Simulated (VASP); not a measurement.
# P2W (P1) in VASP: notebook

The runs below take P2W through single point, with PBEsol.

All numbers are computed with VASP 6.6.1; they aren't measurements. Logs are shortened: lines on timing, memory, paths and dates and some standing lists are left out, and cuts for length are marked.

### 1 The cell of the first run

The typed cell holds 12 atoms: a = 9.024 Å, b = 4.512 Å, c = 7.450 Å, α = 117.24°, β = 117.24°, γ = 40.83°.

### 2 Single point, PBEsol

Contents of INCAR:

```
  ALGO = Normal
  EDIFF = 1E-6
  ENCUT = 520
  GGA = PS
  ISIF = 2
  ISMEAR = 0
  LASPH = T
  LCHARG = F
  LREAL = F
  LWAVE = F
  NBANDS = 60
  NELM = 60
  PREC = Accurate
  SIGMA = 0.05
```

Contents of KPOINTS:

```
k-points
0
Gamma
  3 5 2
```

Contents of POSCAR:

```
P2W
1.0
    8.4576647133     -3.1475966984      0.0029660317
    4.2288323566      1.5737983492      0.0014830159
   -3.6408338081      0.0000000000      6.4995970625
P W
8 4
Direct
    0.0867570152      0.1329306862      0.0314423395
    0.4423683692      0.8592728663      0.9835901433
    0.2930327946      0.5835093532      0.3971473119
    0.2107847320      0.3660013538      0.6370702645
    0.5645260219      0.1959077176      0.0310296256
    0.9185637989      0.8674932092      0.9659498803
    0.8285224944      0.5829493139      0.4055640723
    0.7241665241      0.3189412167      0.5899801276
    0.4283646678      0.8411542779      0.3001510698
    0.0638496505      0.1659252910      0.6995939143
    0.9264539037      0.8397443352      0.2946834605
    0.5697535021      0.1688438942      0.6985335631
```

Potentials or basis: VASP PAW PBE potentials, release 64 (P, W_sv).

Run with:

```
$ cat potpaw_PBE.64/P/POTCAR potpaw_PBE.64/W_sv/POTCAR > POTCAR
$ mpirun -np 1 vasp_std > vasp.out
```

OUTCAR:

```text
EDIFF = 1E-6
   ENCUT = 520
   GGA = PS
   ISIF = 2
   ISMEAR = 0
   LASPH = T
   LREAL = F
   NELM = 60
   PREC = Accurate

 ion  position               nearest neighbor table
   1  0.087  0.133  0.031-   6 2.35   9 2.42  11 2.45  10 2.45   2 2.57   6 2.59
   2  0.442  0.859  0.984-   5 2.31   5 2.43   9 2.46  12 2.51   1 2.57  10 2.64
   3  0.293  0.584  0.397-  11 2.36   9 2.37  12 2.53  10 2.62   9 2.66   4 2.77   8 2.84   4 2.94

   4  0.211  0.366  0.637-  10 2.36  12 2.48  10 2.61   7 2.61   3 2.77   9 2.79  11 2.89   3 2.94
[... 7 lines left out ...]
   9  0.428  0.841  0.300-   5 2.35   3 2.37   1 2.42   2 2.46   7 2.62   3 2.66   8 2.68   4 2.79
                            12 2.83  11 3.14  11 3.15
  10  0.064  0.166  0.700-   4 2.36   8 2.36   1 2.45   6 2.46   7 2.51   4 2.61   3 2.62   2 2.64
                            11 2.84  12 3.13  12 3.16
  11  0.926  0.840  0.295-   3 2.36   7 2.43   1 2.45   6 2.48   5 2.49   8 2.49   7 2.52  10 2.84
                             4 2.89   9 3.14   9 3.15
  12  0.570  0.169  0.699-   5 2.44   6 2.45   8 2.45   4 2.48   2 2.51   3 2.53   7 2.69   8 2.72
                             9 2.83  10 3.13  10 3.16

  LATTYP: Found a triclinic cell.
 ALAT       =     4.5121908807
 B/A-ratio  =     2.0000000000
 C/A-ratio  =     1.4881146888
 COS(alpha) =     0.0006385691
 COS(beta)  =     0.1641382224
 COS(gamma) =     0.7566937643

  Lattice vectors:

 A1 = (  -4.2288323566,  -1.5737983492,  -0.0014830159)
 A2 = (  -8.4576647133,   3.1475966984,  -0.0029660317)
 A3 = (  -0.5879985485,  -1.5737983492,  -6.5010800784)

Analysis of symmetry for initial positions (statically):
=====================================================================
 Subroutine PRICEL returns:
 Original cell was already a primitive cell.

 Routine SETGRP: Setting up the symmetry group for a
 triclinic supercell.

 Subroutine GETGRP returns: Found  1 space group operations
 (whereof  1 operations were pure point group operations)
 out of a pool of  2 trial point group operations.

The static configuration has the point symmetry C_1 .

Analysis of symmetry for dynamics (positions and initial velocities):
=====================================================================
 Subroutine PRICEL returns:
 Original cell was already a primitive cell.

 Routine SETGRP: Setting up the symmetry group for a
 triclinic supercell.

 Subroutine GETGRP returns: Found  1 space group operations
 (whereof  1 operations were pure point group operations)
[... 124 lines left out ...]
   NELECT =      96.0000    total number of electrons
   NUPDOWN=      -1.0000    fix difference up-down
   EMIN   =  10.00;   EMAX   =-10.00  energy-range for DOS
   EFERMI =   0.00;   METHOD = LEGACY
   ISMEAR =     0;   SIGMA  =   0.05  broadening in eV -4-tet -1-fermi 0-gaus
   EFERMI_NEDOS =   21; number of points for ismear=-14 and -15
   IALGO  =     38    algorithm
   IMIX   =      4    mixing-type and parameters
     AMIX     =   0.40;   BMIX     =  1.00
     AMIX_MAG =   1.60;   BMIX_MAG =  1.00
  volume/ion in A,a.u.               =      14.42        97.32
  Fermi-wavevector in a.u.,A,eV,Ry     =   1.345132  2.541930 24.618100  1.809379
  Thomas-Fermi vector in A             =   2.473069
   LORBIT       =      0    0 simple, 1 ext, 2 COOP (PROOUT), +10 PAW based schemes
   GGA     = PS    functional components
   LHFCALC =     F    Hartree Fock is set to
   AEXX    =    0.0000 exact exchange contribution
   IVDW    =     0    specifies the selected vdW correction
   LEPSILON=     F    determine dielectric tensor
   LRPA    =     F    only Hartree local field effects (RPA)
 non-spin polarized calculation
 Gauss-broadening in eV      SIGMA  =   0.05
  energy-cutoff  :      520.00
  volume of cell :      173.06
 maximum number of plane-waves:      4680
 NGX is ok and might be reduce to    70
   NGX = 33   NGY = 17   NGZ = 27

 number of electron      95.9999999 magnetization

 Free energy of the ion-electron system (eV)
  ---------------------------------------------------
  ext. energy  EPLUGINS =         0.00000000
  ---------------------------------------------------
  free energy    TOTEN  =      -105.38992290 eV

  energy without entropy =     -105.38628047  energy(sigma->0) =     -105.38810168

 E-fermi :  10.8723     XC(G=0): -12.3556

 val. band max:       10.8645191003   @ k =   0.3333   0.4000   0.5000
 cond. band min:      10.9306235097   @ k =  -0.3333   0.4000   0.0000
 fundamental gap:      0.0661044093
 Fermi energy:        10.8723090867

 k-point     1 :       0.0000    0.0000    0.0000
  band No.  band energies     occupation
      1     -63.3146      2.00000
      2     -63.2727      2.00000
      3     -63.2230      2.00000
      4     -63.1665      2.00000
      5     -27.8304      2.00000
      6     -27.7904      2.00000
[... 997 lines left out ...]
     59      13.7163      0.00000
     60      14.0153      0.00000

------------------------ aborting loop because EDIFF is reached ----------------------------------------

  FORCE on cell =-STRESS in cart. coord.  units (eV):
  Direction    XX          YY          ZZ          XY          YZ          ZX
  --------------------------------------------------------------------------------------
  -------------------------------------------------------------------------------------
  Total        3.3368547      3.4432226      4.0013332     -0.0709248      0.0786602      1.9120223
  in kB       30.8920401     31.8767768     37.0436709     -0.6566099      0.7282225     17.7011813
  external PRESSURE =      33.2708293 kB  Pullay stress =       0.0000000 kB

 VOLUME and BASIS-vectors are now :
 -----------------------------------------------------------------------------
  energy-cutoff  :      520.00
  volume of cell :      173.06
      direct lattice vectors                 reciprocal lattice vectors
     8.457664713 -3.147596698  0.002966032     0.059106363 -0.158851355  0.033109198
     4.228832357  1.573798349  0.001483016     0.118212725  0.317702710  0.066218395
    -3.640833808  0.000000000  6.499597063    -0.000053945 -0.000000000  0.153825473

 POSITION                                       TOTAL-FORCE (eV/Angst)
 -----------------------------------------------------------------------------------
      1.18143     -0.06387      0.20482        -1.443075      0.727057     -0.196950
      3.79404     -0.04007      6.39553         0.509759      0.509290     -0.772008
      3.49999     -0.00402      2.58303         2.194591      0.122212      0.041264
      1.01104     -0.08745      4.14187         2.436882      0.190074     -1.047631
      5.49006     -1.46858      0.20364        -1.480692     -1.233204     -0.666020
      7.92052     -1.52601      6.28230         0.991103     -0.317680      0.524781
      7.99597     -1.69041      2.63933        -1.652873      0.729018     -0.370925
      5.32549     -1.77744      3.83725         0.423902      2.316841     -0.212295
      6.08727     -0.02451      1.95338        -1.099936     -0.649197      0.549203
     -1.30542      0.06016      4.54751        -0.133263     -2.045291      1.697123
     10.31388     -1.59452      1.91932        -0.272932      0.521157     -0.854168
      2.98955     -1.52763      4.54213        -0.473465     -0.870275      1.307625
 -----------------------------------------------------------------------------------
    total drift:                               -0.000339     -0.000113     -0.000061

  FREE ENERGIE OF THE ION-ELECTRON SYSTEM (eV)
  ---------------------------------------------------
  free  energy   TOTEN  =      -105.3899228969 eV

  energy  without entropy=     -105.3862804690  energy(sigma->0) =     -105.38810168
```

It took 7 min on 1 thread of Intel Xeon 8259CL, shared host; peak memory 0.42 GiB.

What came out:

```yaml
Free_energy: -105.3899 eV
Pressure: 3.3 GPa
Largest_force: 2.661 eV/Å
Band_gap_on_the_k_mesh: zero (bands 48 and 49 overlap by 0.25 eV)
```

Forces in eV/Å, atoms in the order of the input:
```
P   -1.443  0.727 -0.197
P    0.510  0.509 -0.772
P    2.195  0.122  0.041
P    2.437  0.190 -1.048
P   -1.481 -1.233 -0.666
P    0.991 -0.318  0.525
P   -1.653  0.729 -0.371
P    0.424  2.317 -0.212
W   -1.100 -0.649  0.549
W   -0.133 -2.045  1.697
W   -0.273  0.521 -0.854
W   -0.473 -0.870  1.308
```

Levels at points of the mesh, in eV from the Fermi level:
```csv
k point,band 46,band 47,band 48,band 49,band 50,band 51
"(0.00, 0.00, 0.00)",-1.62,-0.36,0.25,0.45,1.23,1.46
"(0.00, 0.00, 0.50)",-1.35,-1.03,-0.82,0.75,1.05,1.39
```

Caveat: the k points lie up to 0.43 Å⁻¹ apart; the PAW data sets were made with another functional, which shifts forces and pressure a little; spin-orbit coupling is left out, which moves the levels of the heavy elements.

### 3 Single point, PBEsol

Contents of INCAR:

```
SYSTEM = P2W
ALGO = Normal
EDIFF = 1E-6
ENCUT = 520
GGA = PS
ISIF = 2
ISMEAR = 0
LASPH = .TRUE.
LCHARG = .TRUE.
LELF = .TRUE.
LREAL = .FALSE.
LVHAR = .TRUE.
LWAVE = .FALSE.
NBANDS = 60
NELM = 60
PREC = Accurate
SIGMA = 0.05
```

Contents of KPOINTS:

```
k-points
0
G
  3 5 2
  0 0 0
```

Contents of POSCAR:

```
P2W
1.0
    8.4576647133     -3.1475966984      0.0029660317
    4.2288323566      1.5737983492      0.0014830159
   -3.6408338081      0.0000000000      6.4995970625
P W
8 4
Direct
    0.0823061167      0.1318882189      0.0346466532
    0.4449083298      0.8739918877      0.9789948796
    0.2968167274      0.5970811646      0.3953222218
    0.2274444204      0.3652922289      0.6543729738
    0.5691357289      0.1881179641      0.0271996774
    0.9200154393      0.8779323983      0.9653731081
    0.8310139040      0.5681195567      0.4054621588
    0.7112069087      0.3253380701      0.5762797325
    0.4362739036      0.8347799445      0.3076649193
    0.0563408039      0.1639232424      0.6979616962
    0.9293884031      0.8383449313      0.2931349601
    0.5640387034      0.1751224106      0.6948948205
```

Potentials or basis: VASP PAW PBE potentials, release 64 (P, W_sv).

Run with:

```
$ cat potpaw_PBE.64/P/POTCAR potpaw_PBE.64/W_sv/POTCAR > POTCAR
$ mpirun -np 1 vasp_std > vasp.out
```

Wall time 6.6 min (1 thread of Intel Xeon 8259CL, shared host); peak memory 0.43 GiB.

It converged, with:

```yaml
Free_energy: -105.4243 eV
Pressure: 2.5 GPa
Largest_force: 3.529 eV/Å
Band_gap_on_the_k_mesh: zero (bands 48 and 49 overlap by 0.12 eV)
```

Forces on the atoms (eV/Å):
```
P   -0.410  0.357 -0.287
P   -0.785  0.295 -0.426
P    0.628  0.160  0.066
P    0.295  1.208 -1.541
P   -0.802 -0.744 -0.026
P   -0.095 -0.341  0.310
P   -0.621  0.893 -0.233
P    0.742  1.455  0.237
W   -0.661  0.353 -1.245
W    1.641 -2.333  2.078
W   -0.675  0.257 -1.186
W    0.742 -1.561  2.252
```

Stress tensor (GPa, compression positive):
```
 2.53 -0.83  2.29
-0.83  2.18 -0.19
 2.29 -0.19  2.74
```

Levels at points of the mesh, in eV from the Fermi level:
| k point | band 44 | band 45 | band 46 | band 47 | band 48 | band 49 | band 50 | band 51 | band 52 | band 53 |
| --- | --- | --- | --- | --- | --- | --- | --- | --- | --- | --- |
| (0.00, 0.00, 0.00) | -2.14 | -2.01 | -1.56 | -0.43 | 0.13 | 0.41 | 1.22 | 1.37 | 1.56 | 2.21 |
| (0.00, 0.00, 0.50) | -1.90 | -1.73 | -1.34 | -0.99 | -0.70 | 0.78 | 1.08 | 1.38 | 1.86 | 1.94 |

Caveat: the k points lie up to 0.43 Å⁻¹ apart; the PAW data sets were made with another functional, which shifts forces and pressure a little; spin-orbit coupling is left out, which moves the levels of the heavy elements.

### 4 Single point, PBEsol

Contents of INCAR:

```
  PREC = Accurate
  ENCUT = 520
  EDIFF = 1E-7
  ISMEAR = 0
  SIGMA = 0.05
  LREAL = F
  LASPH = T
  NELM = 100
  ALGO = Normal
  ISIF = 2
  LWAVE = F
  LCHARG = T
  GGA = PS
  LELF = T
  LVHAR = T
  NBANDS = 60
```

Contents of KPOINTS:

```
regular mesh
0
Gamma
  3 5 2
```

Contents of POSCAR:

```
P2W
1.0
    8.4576647133     -3.1475966984      0.0029660317
    4.2288323566      1.5737983492      0.0014830159
   -3.6408338081      0.0000000000      6.4995970625
P W
8 4
Direct
    0.0681670042      0.1371822745      0.0330541061
    0.4344411382      0.8855343463      0.9665411735
    0.3016152346      0.6248151912      0.3949038324
    0.2188656662      0.4005277097      0.6430916884
    0.5816029405      0.1416315472      0.0224923028
    0.9277379224      0.8751952385      0.9700328052
    0.8126186426      0.5757629349      0.4020315193
    0.6798124151      0.3939191534      0.5693458273
    0.4409608686      0.8281689803      0.3109246448
    0.0593196446      0.1541171507      0.7025696292
    0.9299166698      0.8356544791      0.2882216437
    0.5656142420      0.1762351071      0.6980325037
```

Run with:

```
$ cat potpaw_PBE.64/P/POTCAR potpaw_PBE.64/W_sv/POTCAR > POTCAR
$ mpirun -np 1 vasp_std > vasp.out
```

Run time: 8.7 min. Hardware: 1 thread of Intel Xeon 8259CL, shared host; peak memory 0.43 GiB.

It converged, with:

```yaml
Free_energy: -105.4139 eV
Pressure: 3.4 GPa
Largest_force: 4.479 eV/Å
Band_gap_on_the_k_mesh: zero (bands 48 and 49 overlap by 0.14 eV)
```

Forces in eV/Å, atoms in the order of the input:
```
P    1.235 -0.422 -0.090
P   -1.519 -0.079  0.337
P   -2.042  0.033  0.085
P   -1.551  0.795 -1.490
P    0.111  0.507  0.405
P   -1.432 -0.168 -0.223
P    1.210  0.218  0.423
P    0.187 -1.435  1.804
W    0.276  2.449 -3.740
W    2.975 -0.613  0.872
W   -0.865  0.015  0.161
W    1.416 -1.299  1.455
```

Stress tensor (GPa, compression positive):
```
 4.98 -0.63  1.89
-0.63  2.77 -0.79
 1.89 -0.79  2.38
```

Levels at points of the mesh, in eV from the Fermi level:
| k point | band 45 | band 46 | band 47 | band 48 | band 49 | band 50 | band 51 | band 52 |
| --- | --- | --- | --- | --- | --- | --- | --- | --- |
| (0.00, 0.00, 0.00) | -1.96 | -1.67 | -0.51 | 0.14 | 0.42 | 1.08 | 1.37 | 1.58 |
| (0.00, 0.00, 0.50) | -1.75 | -1.27 | -1.00 | -0.77 | 0.87 | 1.31 | 1.47 | 1.84 |

Caveat: the k points lie up to 0.43 Å⁻¹ apart; the PAW data sets were made with another functional, which shifts forces and pressure a little; spin-orbit coupling is left out, which moves the levels of the heavy elements.

### 5 Overview

```tsv
cell	gap on the mesh (eV)	pressure (GPa)	largest force (eV/Å)
as given, atomic positions A	none	3.3	2.66
as given, atomic positions B	none	2.5	3.53
as given, atomic positions C	none	3.4	4.48
```

Alike in all rows: task single point; level PBEsol; potentials or basis VASP PAW PBE potentials, release 64 (P, W_sv); no spin polarisation; k mesh 3 × 5 × 2; cutoff (eV) 520; smearing gaussian 0.05 eV.

Caveats: all runs use coarse meshes; the PAW data sets were made with another functional, which shifts forces and pressure a little; spin-orbit coupling is left out, which moves the levels of the heavy elements.

Total energies depend on the potentials used, so only differences within one code and one set of settings carry meaning.
